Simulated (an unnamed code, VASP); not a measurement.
# BaTiO3: VASP beside the unnamed code, part 2 of 2

Wanted: the spread between two codes on one cell, functional and k mesh. The cell is taken from a series of VASP runs on this material, whose earlier steps may have relaxed, scaled or displaced it; both programs get it as it stands.

VASP 6.6.1 and the unnamed code.

So far, pressure (GPa): step 4 (differences) -1.92.

## (6) VASP: single point, PBEsol, volume scaled by 0.94

Level of this step: PBEsol, no spin polarisation; plane waves and PAW (Ba_sv, Ti_sv, O) (VASP).

With cell and atoms fixed, the geometry can't cause a difference; cores, projectors, grids and the points listed under the comparison can. The cell compared in this pair holds 59.46 Å³, against 63.25 Å³ for the pair before.

Input file INCAR:

```
SYSTEM = BaTiO3
PREC = Accurate
ENCUT = 520
EDIFF = 1E-06
NELM = 100
ISMEAR = 0
SIGMA = 0.05
LREAL = .FALSE.
ALGO = Normal
GGA = PS
NBANDS = 26
LASPH = .TRUE.
LORBIT = 11
LWAVE = .FALSE.
LCHARG = .FALSE.
KPAR = 4
ISIF = 2
```

Input file POSCAR:

```
BaTiO3
1.0
    3.9030209586      0.0000000000      0.0000000000
    0.0000000000      3.9030209586      0.0000000000
    0.0000000000      0.0000000000      3.9030209586
Ba Ti O
1 1 3
Direct
    0.5000000000      0.5000000000      0.5000000000
    0.0000000000      0.0000000000      0.0000000000
    0.5000000000      0.0000000000      0.0000000000
    0.0000000000      0.5000000000      0.0000000000
    0.0000000000      0.0000000000      0.5000000000
```

Input file KPOINTS:

```
Automatic mesh
0
Gamma
5 5 5
0 0 0
```

PAW data sets: Ba_sv, Ti_sv and O (PBE family, release 64).

On the command line:

```bash
mpirun -np 4 vasp_std
```

Numbers of over 12 decimals in the logs are rounded to 6 here.

Log:

```text
[banner, memory and clock lines left out]
running    4 mpi-ranks, on    1 nodes
[...]
[... a notice as in an earlier step ...]

 LDA part: xc-table for (Slater+PW92), standard interpolation
 POSCAR, INCAR and KPOINTS ok, starting setup
[...]
entering main loop
       N       E                     dE             d eps       ncg     rms          rms(c)
DAV:   1     0.444795317344E+03    0.44480E+03   -0.20610E+04   520   0.167E+03
DAV:   2    -0.107985106400E+02   -0.45559E+03   -0.44118E+03   618   0.453E+02
DAV:   3    -0.500339078585E+02   -0.39235E+02   -0.38920E+02   598   0.140E+02
DAV:   4    -0.518539741145E+02   -0.18201E+01   -0.18173E+01   792   0.271E+01
[...]
DAV:  13    -0.418319955251E+02    0.78100E-06   -0.22112E-04   708   0.911E-02    0.256E-02
DAV:  14    -0.418319997806E+02   -0.42555E-05   -0.63723E-05   756   0.767E-02    0.998E-03
DAV:  15    -0.418320001651E+02   -0.38446E-06   -0.68973E-06   680   0.196E-02
   1 F= -.41832000E+02 E0= -.41832000E+02  d E =-.339258E-20
```

Hardware: 4 MPI ranks of AMD EPYC 7R43 (Zen 3), shared host.

OUTCAR, selected parts (step 6):

```text
  Total        4.6928102      4.6928102      4.6928102     -0.0000000      0.0000000     -0.0000000
  in kB      126.4564302    126.4564302    126.4564302     -0.0000000      0.0000000     -0.0000000
  external PRESSURE =     126.4564302 kB  Pullay stress =       0.0000000 kB

 POSITION                                       TOTAL-FORCE (eV/Angst)
 -----------------------------------------------------------------------------------
      1.95151      1.95151      1.95151         0.000000      0.000000      0.000000
      0.00000      0.00000      0.00000         0.000000      0.000000      0.000000
      1.95151      0.00000      0.00000         0.000000      0.000000      0.000000
      0.00000      1.95151      0.00000         0.000000      0.000000      0.000000
      0.00000      0.00000      1.95151         0.000000      0.000000      0.000000
 -----------------------------------------------------------------------------------
    total drift:                               -0.000000     -0.000000      0.000000

  FREE ENERGIE OF THE ION-ELECTRON SYSTEM (eV)
  ---------------------------------------------------
  free  energy   TOTEN  =       -41.8320001651 eV

  energy  without entropy=      -41.8320001651  energy(sigma->0) =      -41.83200017

[... 3 further parts left out ...]
[key lines of the parts left out:]
E-fermi :   4.5520
```

The scan keeps the cell's shape and the fractional positions fixed.

## (7) the unnamed code: single point, PBEsol, volume scaled by 0.94

The same cell, functional, mesh and smearing now go to the unnamed code, which takes its cutoff from its data sets.

The cell is a member of a volume series, scaled by 0.94 from a relaxed one, so a pressure remains.

Input file input.yaml:

```yaml
crystal:
  lattice:
    - [3.9030209586, 0.0, 0.0]
    - [0.0, 3.9030209586, 0.0]
    - [0.0, 0.0, 3.9030209586]
  atoms:
    - { symbol: Ba, position: [0.5, 0.5, 0.5] }
    - { symbol: Ti, position: [0.0, 0.0, 0.0] }
    - { symbol: O, position: [0.5, 0.0, 0.0] }
    - { symbol: O, position: [0.0, 0.5, 0.0] }
    - { symbol: O, position: [0.0, 0.0, 0.5] }
hamiltonian:
  xc: pbesol
  pseudopotentials: { kind: paw }
kpoints:
  mp_grid: { grid: [5, 5, 5] }
scf:
  occupations: { method: gaussian, width: 0.05 }
  n_extra_bands: 5
output:
  forces: true
  stress: true
  eigenvalues: true
```

On the command line:

```bash
dft run input.yaml --threads 2 --pin off --max-ram 4608MiB --backend cpu --events-out ev --progress --plain --runs-dir out
```

Log:

```text
[...]
Crystal: 5 atoms, lattice volume = 59.457 Å³
Basis set: ecut = 420 eV, 1189 PW (Γ), exchange–correlation on 54×54×54 points (8 copies of the dense FFT grid, shifted against one another)
Bands: 25, of which v1, the nominal top of the filled ones, is band 20 counted from 1 (19 counted from 0)
Symmetry: 48 space group operations
[...]
k-points: 10 of 125
[...]
k-point 0: bands = [... 16 lower, 10.0026, 11.2531, 11.2531, 11.2531, 13.1776, 13.1776, 13.1776, 15.8065, ... 1 higher]
  k-point 1: bands = [... 16 lower, 9.6625, 10.3585, 10.9767, 10.9767, 13.2312, 13.9750, 13.9750, 15.8202, ... 1 higher]
  k-point 2: bands = [... 16 lower, 9.3754, 9.3934, 10.6531, 10.6531, 13.3217, 15.0246, 15.0246, 15.8274, ... 1 higher]
  k-point 9: bands = [... 16 lower, 8.9303, 10.9900, 10.9900, 11.1283, 15.7609, 15.7609, 15.7711, 18.8414, ... 1 higher]
[key lines of the parts left out:]
SCF converged after 6 iterations
Free energy (F): -10027.363924 eV
Fermi energy:    12.215319 eV
P = ⅓ Tr σ = 10.3019 GPa (103.019 kbar)
```

Wall time 2.8 s (2 threads of Arm Neoverse N1, shared host); peak memory 0.32 GiB.

The run ends at a pressure of 10.30 GPa.

## (8) Side by side

Both answers:

| quantity | unnamed code | VASP | difference |
| --- | --- | --- | --- |
| pressure (GPa) | 10.30 | 12.65 | -2.34 |
| pressure without the unnamed code's Pulay correction (GPa) | 9.66 | 12.65 | -2.98 |
| gap on the k mesh (eV) | 1.924 | 1.894 | +0.031 |

A gap on the mesh is an upper bound, since the band edges may lie between its points. The unnamed code's pressure holds a Pulay correction of 0.64 GPa; VASP's holds none.

## (9) What the set-up changes

Further runs change the set-up of one program: the unnamed code's method, potentials or start, or VASP's data sets, cutoff or form of LDA. The table gives the unnamed code less VASP for each quantity, since a change that brings one quantity closer may part another.

| run | pressure (GPa) | gap on the k mesh (eV) | pressure without the unnamed code's Pulay correction (GPa) |
| --- | --- | --- | --- |
| as above | -2.3 | 0.031 | -3.0 |
| cores kept as stored | -2.2 | 0.028 | -2.9 |
| unnamed code's all-electron LAPW method | -2.3 | 0.027 |  |
| unnamed code's larger PAW set (cutoff 910 eV) | -2.3 | 0.028 |  |
| norm-conserving potentials (cutoff 1143 eV) | -2.8 | 0.060 |  |

Wall times of the further runs, in the table's order: the unnamed code 1.8 s, the unnamed code 27 s, the unnamed code 7 s and the unnamed code 7.1 s, on 2 threads of Arm Neoverse N1, shared host.

## (10) VASP: single point, PBEsol, volume scaled by 1.06

A single point gives forces, pressure and levels at one fixed geometry, so differences don't come from the geometry; what else differs is listed under the comparison. The cell compared in this pair holds 67.05 Å³, against 59.46 Å³ for the pair before.

INCAR is that of step 6.

POSCAR: that of step 6 with these lines changed.

```diff
@@ -2,5 +2,5 @@
 1.0
-    3.9030209586      0.0000000000      0.0000000000
-    0.0000000000      3.9030209586      0.0000000000
-    0.0000000000      0.0000000000      3.9030209586
+    4.0625016833      0.0000000000      0.0000000000
+    0.0000000000      4.0625016833      0.0000000000
+    0.0000000000      0.0000000000      4.0625016833
 Ba Ti O
```

KPOINTS is that of step 6.

On the command line:

```bash
mpirun -np 4 vasp_std
```

Log:

```text
[... set-up lines as in an earlier step ...]
 entering main loop
       N       E                     dE             d eps       ncg     rms          rms(c)
DAV:   1     0.438601638420E+03    0.43860E+03   -0.20538E+04   520   0.163E+03
DAV:   2    -0.991310290640E+01   -0.44851E+03   -0.43413E+03   612   0.437E+02
DAV:   3    -0.504851384448E+02   -0.40572E+02   -0.40373E+02   616   0.138E+02
DAV:   4    -0.523699111153E+02   -0.18848E+01   -0.18816E+01   776   0.273E+01
[...]
DAV:  13    -0.418686749432E+02    0.31143E-03   -0.12477E-03   694   0.345E-01    0.202E-02
DAV:  14    -0.418686752461E+02   -0.30292E-06   -0.45844E-05   660   0.641E-02    0.705E-03
DAV:  15    -0.418686747559E+02    0.49020E-06   -0.34084E-06   640   0.179E-02
   1 F= -.41868675E+02 E0= -.41868675E+02  d E =-.244405E-27
```

Parts of OUTCAR (step 10):

```text
  Total       -3.8221609     -3.8221609     -3.8221609     -0.0000000      0.0000000     -0.0000000
  in kB      -91.3353476    -91.3353476    -91.3353476     -0.0000000      0.0000000     -0.0000000
  external PRESSURE =     -91.3353476 kB  Pullay stress =       0.0000000 kB

 POSITION                                       TOTAL-FORCE (eV/Angst)
 -----------------------------------------------------------------------------------
      2.03125      2.03125      2.03125         0.000000      0.000000      0.000000
      0.00000      0.00000      0.00000         0.000000      0.000000      0.000000
      2.03125      0.00000      0.00000         0.000000      0.000000      0.000000
      0.00000      2.03125      0.00000         0.000000      0.000000      0.000000
      0.00000      0.00000      2.03125         0.000000      0.000000      0.000000
 -----------------------------------------------------------------------------------
    total drift:                                0.000000     -0.000000      0.000000

  FREE ENERGIE OF THE ION-ELECTRON SYSTEM (eV)
  ---------------------------------------------------
  free  energy   TOTEN  =       -41.8686747559 eV

  energy  without entropy=      -41.8686747559  energy(sigma->0) =      -41.86867476

[... 1 part as in an earlier step ...]

[... 2 further parts left out ...]
[key lines of the parts left out:]
E-fermi :   3.6211
```

The run ends at a pressure of -9.13 GPa.

## (11) the unnamed code: single point, PBEsol, volume scaled by 1.06

The same cell, functional, mesh and smearing now go to the unnamed code, which takes its cutoff from its data sets.

The cell is a member of a volume series, scaled by 1.06 from a relaxed one, so a pressure remains.

input.yaml: that of step 7 with these lines changed.

```diff
@@ -2,5 +2,5 @@
   lattice:
-    - [3.9030209586, 0.0, 0.0]
-    - [0.0, 3.9030209586, 0.0]
-    - [0.0, 0.0, 3.9030209586]
+    - [4.0625016833, 0.0, 0.0]
+    - [0.0, 4.0625016833, 0.0]
+    - [0.0, 0.0, 4.0625016833]
   atoms:
```

On the command line:

```bash
dft run input.yaml --threads 2 --pin off --max-ram 4608MiB --backend cpu --events-out ev --progress --plain --runs-dir out
```

Log:

```text
[...]
Crystal: 5 atoms, lattice volume = 67.047 Å³
Basis set: ecut = 420 eV, 1357 PW (Γ), exchange–correlation on 60×60×60 points (8 copies of the dense FFT grid, shifted against one another)
Bands: 25, of which v1, the nominal top of the filled ones, is band 20 counted from 1 (19 counted from 0)
Symmetry: 48 space group operations
[...]
k-points: 10 of 125
[...]
k-point 0: bands = [... 16 lower, 8.4854, 9.3937, 9.3937, 9.3937, 11.2124, 11.2124, 11.2124, 13.2375, ... 1 higher]
  k-point 1: bands = [... 16 lower, 8.2065, 8.5997, 9.1640, 9.1640, 11.2528, 11.8688, 11.8688, 13.2388, ... 1 higher]
  k-point 2: bands = [... 16 lower, 7.7969, 7.8208, 8.8986, 8.8986, 11.3204, 12.7173, 12.7173, 13.2410, ... 1 higher]
  k-point 9: bands = [... 16 lower, 7.1598, 9.3017, 9.3017, 9.4301, 13.3130, 13.3153, 13.3153, 16.2793, ... 1 higher]
[key lines of the parts left out:]
SCF converged after 6 iterations
Free energy (F): -10027.299932 eV
Fermi energy:    10.321953 eV
P = ⅓ Tr σ = -10.6667 GPa (-106.667 kbar)
```

Wall time 2.2 s (2 threads); peak memory 0.33 GiB; 2.9 s of CPU time.

Between step 8 and this run (cell volume +12.8 %) the value for the pressure moves from 10.3 GPa to -10.7 GPa.

## (12) Differences

Both answers:

| quantity | unnamed code | VASP | difference |
| --- | --- | --- | --- |
| pressure (GPa) | -10.67 | -9.13 | -1.53 |
| pressure without the unnamed code's Pulay correction (GPa) | -11.25 | -9.13 | -2.11 |
| gap on the k mesh (eV) | 1.782 | 1.721 | +0.061 |

A gap on the mesh is an upper bound, since the band edges may lie between its points. The unnamed code's pressure holds a Pulay correction of 0.58 GPa; VASP's holds none.

## (13) Further runs

Further runs change the set-up of one program: the unnamed code's method, potentials or start, or VASP's data sets, cutoff or form of LDA. The table gives the unnamed code less VASP for each quantity, since a change that brings one quantity closer may part another.

| run | pressure (GPa) | gap on the k mesh (eV) | pressure without the unnamed code's Pulay correction (GPa) |
| --- | --- | --- | --- |
| as above | -1.5 | 0.061 | -2.1 |
| cores kept as stored | -1.5 | 0.060 | -2.0 |
| unnamed code's all-electron LAPW method | -1.5 | 0.056 |  |
| unnamed code's larger PAW set (cutoff 910 eV) | -1.5 | 0.056 |  |
| norm-conserving potentials (cutoff 1143 eV) | -1.8 | 0.076 |  |

Wall times of the further runs, in the table's order: the unnamed code 2.6 s, the unnamed code 25 s, the unnamed code 5.4 s and the unnamed code 6.8 s, on 2 threads of Arm Neoverse N1, shared host.

## (14) What came out

| Property | Result |
| --- | --- |
| difference in pressure (band structure, PBEsol) | -1.9 GPa |
| difference in gap over the path points (band structure, PBEsol) | 0.069 eV |
| difference in pressure (single point, PBEsol, volume scaled by 0.94) | -2.3 GPa |
| difference in pressure (single point, PBEsol, volume scaled by 1.06) | -1.5 GPa |
| difference in gap on the k mesh (single point, PBEsol, volume scaled by 1.06) | 0.061 eV |

The difference in pressure is -2.3 GPa (single point, PBEsol, volume scaled by 0.94), beyond the 1 GPa picked in this series as the mark of a large difference. For band structure, PBEsol, no further run moves any of the tabulated differences by more than a quarter of its size. Single point, PBEsol, volume scaled by 0.94, norm-conserving potentials (cutoff 1143 eV): the difference in gap on the k mesh goes from 0.031 to 0.060 eV. For single point, PBEsol, volume scaled by 1.06, no further run moves any of the tabulated differences by more than a quarter of its size. 5 further runs of this series are not shown here. How closely two codes agree says nothing of how well the functional describes the real material.

[Lines on the potential files, build, host, timing and source positions are cut from VASP's logs without a mark.]

[Logs are printed without paths, hosts, clocks, repeated set-up lines and the standing remarks that a program may print on its own settings, such as how far it seeks lower states.]

[Hosts, paths, dates, database ids (printed as entryN), source tags and the programs' standing remarks are cut or masked in the printed files.]
